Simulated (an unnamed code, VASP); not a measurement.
# NaCl in two plane-wave programs, part 2 of 2

Wanted: the spread between two codes on one cell, functional and k mesh.

VASP 6.6.1 and the unnamed code.

So far. Step 2 (unnamed code: single point, r2SCAN): The run ends at a pressure of 1.76 GPa. Step 3 (VASP: single point, r2SCAN): The run ends at a pressure of 1.26 GPa.

The database entry behind the starting cell differs from later determinations by our own check (an axis about 0.4 % short against later determinations), so it need not match the best structure at ambient conditions.

**6. The unnamed code: single point, PBE**

Level of this step: the unnamed code beside VASP: Kohn-Sham DFT, plane waves, PBE (unnamed code).

With cell and atoms fixed, the geometry can't cause a difference; cores, projectors, grids and the points listed under the comparison can. The cell compared in this pair holds 44.38 Å³, against 41.71 Å³ for the pair before.

input.yaml

```yaml
crystal:
  lattice:
    - [0.0, 2.81, 2.81]
    - [2.81, 0.0, 2.81]
    - [2.81, 2.81, 0.0]
  atoms:
    - { symbol: Cl, position: [0.5, 0.5, 0.5] }
    - { symbol: Na, position: [0.0, 0.0, 0.0] }
hamiltonian:
  xc: pbe
  pseudopotentials: { kind: paw }
kpoints:
  mp_grid: { grid: [4, 4, 4] }
scf:
  occupations: { method: gaussian, width: 0.05 }
  n_extra_bands: 4
output:
  forces: true
  stress: true
  eigenvalues: true
  write_density: true
  write_potential: true
  elf: true
  volumetric_format: npy
```

Started as:

```bash
dft run input.yaml --threads 2 --pin off --max-ram 4608MiB --backend cpu --events-out ev --progress --plain --runs-dir out
```

Numbers of over 12 decimals in the logs are rounded to 6 here.

Log:

```text
[...]
Crystal: 2 atoms, lattice volume = 44.376 Å³
Basis set: ecut = 420 eV, 893 PW (Γ), exchange–correlation on 54×54×54 points (8 copies of the dense FFT grid, shifted against one another)
Bands: 12, of which v1, the nominal top of the filled ones, is band 8 counted from 1 (7 counted from 0)
Symmetry: 48 space group operations
[...]
k-points: 8 of 64
[...]
--- Band table (eV; the first three rows and the last of 8) ---
  k-point 0: bands = [... 4 lower, -11.4911, 1.1888, 1.1888, 1.1888, 6.3366, 12.2307, 12.2307, 12.2307]
  k-point 1: bands = [... 4 lower, -11.3238, 0.0761, 1.0503, 1.0503, 7.8109, 11.1882, 12.5127, 12.5127]
  k-point 2: bands = [... 4 lower, -11.1463, -0.7647, 0.9201, 0.9201, 8.4640, 11.9042, 12.0980, 12.0980]
  k-point 7: bands = [... 4 lower, -11.0803, -0.0173, -0.0173, 0.4236, 10.0283, 10.8870, 10.8870, 12.5510]
[key lines of the parts left out:]
SCF converged after 8 iterations
Free energy (F): -2569.547509 eV
Fermi energy:    3.762977 eV
P = ⅓ Tr σ = 1.0669 GPa (10.669 kbar)
```

It took 0.4 s on 2 threads of Intel Xeon at 2.60GHz (Ice Lake), shared host; peak memory 0.34 GiB; 0.63 s of CPU time.

The run ends at a pressure of 1.07 GPa.

**7. VASP: single point, PBE**

The same cell, functional, mesh and smearing now go to VASP, with its own data sets and cutoff.

INCAR

```
SYSTEM = NaCl
PREC = Accurate
ENCUT = 420
EDIFF = 1E-08
NELM = 100
ISMEAR = 0
SIGMA = 0.05
LREAL = .FALSE.
ALGO = Normal
GGA = PE
NBANDS = 14
LORBIT = 11
LWAVE = .TRUE.
LCHARG = .FALSE.
KPAR = 8
```

POSCAR

```
NaCl
1.0
    0.0000000000      2.8100000000      2.8100000000
    2.8100000000      0.0000000000      2.8100000000
    2.8100000000      2.8100000000      0.0000000000
Cl Na
1 1
Direct
    0.5000000000      0.5000000000      0.5000000000
    0.0000000000      0.0000000000      0.0000000000
```

KPOINTS

```
Automatic mesh
0
Gamma
4 4 4
0 0 0
```

Potentials, in the order of the species: Cl_GW and Na_sv_GW (PBE family, release 64).

Started as:

```bash
mpirun -np 8 vasp_std
```

Log:

```text
[banner, memory and clock lines left out]
running    8 mpi-ranks, on    1 nodes
[...]
[... a notice as in an earlier step ...]

 LDA part: xc-table for (Slater+PW92), standard interpolation
 POSCAR, INCAR and KPOINTS ok, starting setup
[...]
entering main loop
       N       E                     dE             d eps       ncg     rms          rms(c)
DAV:   1     0.118785832684E+03    0.11879E+03   -0.68239E+03   224   0.917E+02
DAV:   2    -0.295473670047E+01   -0.12174E+03   -0.11399E+03   266   0.288E+02
DAV:   3    -0.881912131610E+01   -0.58644E+01   -0.58334E+01   284   0.617E+01
DAV:   4    -0.897879207019E+01   -0.15967E+00   -0.15960E+00   316   0.110E+01
[...]
DAV:  13    -0.885076686241E+01    0.11881E-06   -0.11477E-07   278   0.393E-03    0.501E-05
DAV:  14    -0.885076683442E+01    0.27993E-07   -0.22374E-09   190   0.610E-04    0.238E-05
DAV:  15    -0.885076682998E+01    0.44340E-08   -0.43776E-10   172   0.257E-04
   1 F= -.88507668E+01 E0= -.88507668E+01  d E =-.389108E-12
 writing wavefunctions
```

OUTCAR, selected parts (step 7):

```text
  Total        0.2114742      0.2114742      0.2114742      0.0000000      0.0000000     -0.0000000
  in kB        7.6351751      7.6351751      7.6351751      0.0000000      0.0000000     -0.0000000
  external PRESSURE =       7.6351751 kB  Pullay stress =       0.0000000 kB

 POSITION                                       TOTAL-FORCE (eV/Angst)
 -----------------------------------------------------------------------------------
      2.81000      2.81000      2.81000         0.000000      0.000000      0.000000
      0.00000      0.00000      0.00000        -0.000000     -0.000000     -0.000000
 -----------------------------------------------------------------------------------
    total drift:                                0.000000      0.000000      0.000000

  FREE ENERGIE OF THE ION-ELECTRON SYSTEM (eV)
  ---------------------------------------------------
  free  energy   TOTEN  =        -8.8507668300 eV

  energy  without entropy=       -8.8507668300  energy(sigma->0) =       -8.85076683

[... 1 part as in an earlier step ...]

[... 2 further parts left out ...]
[key lines of the parts left out:]
E-fermi :  -0.6391
```

The run ends at a pressure of 0.76 GPa.

**8. Comparison**

What differs besides the data sets and the points named for the pairs above, as far as they apply: VASP leaves aspherical gradient terms in its spheres out (LASPH is not set), the unnamed code keeps them. Total energies have different zeros and are not compared.

Both answers:

```
              quantity  unnamed  VASP  difference
gap on the k mesh (eV)   5.148  5.155      -0.007
```

**9. What moves the difference**

An all-electron run, which needs no data sets, serves as referee.

```
                              run  difference in gap on the k mesh (eV)
                         as above                               -0.0069
The unnamed code's all-electron LAPW method                               -0.0061
```

The further unnamed-code run took 1.1 s on 2 threads of Intel Xeon at 2.60GHz (Ice Lake), shared host.

**10. Results**

| Quantity | Value |
| --- | --- |
| difference in gap on the k mesh (single point, r2SCAN) | 0.15 eV |
| difference in gap on the k mesh (single point, PBE) | -0.0069 eV |

**Reading.** The difference in gap on the k mesh is 0.15 eV (single point, r2SCAN), beyond the 0.08 eV picked in this series as the mark of a large difference. For single point, r2SCAN: no further run halves the difference in gap on the k mesh; only the unnamed code's side was varied, and the unnamed code's runs with other potentials lie closer to each other than to VASP, which for this quantity points to VASP's side; this was not tested here. The all-electron run, which needs no data set, lies 0.15 eV from VASP and 0.0020 eV from the unnamed code's PAW result, so it sides with the unnamed code. For single point, PBE: no further run halves the difference in gap on the k mesh; only the unnamed code's side was varied. The all-electron run, which needs no data set, lies 0.0061 eV from VASP and 7.5e-4 eV from the unnamed code's PAW result, so it sides with the unnamed code. How closely two codes agree says nothing of how well the functional describes the real material.

[Lines on the potential files, build, host, timing and source positions are cut from VASP's logs without a mark.]

[Logs are printed without paths, hosts, clocks, repeated set-up lines and the standing remarks that a program may print on its own settings, such as how far it seeks lower states.]

[Hosts, paths, dates, database ids (printed as entryN), source tags and the programs' standing remarks are cut or masked in the printed files.]
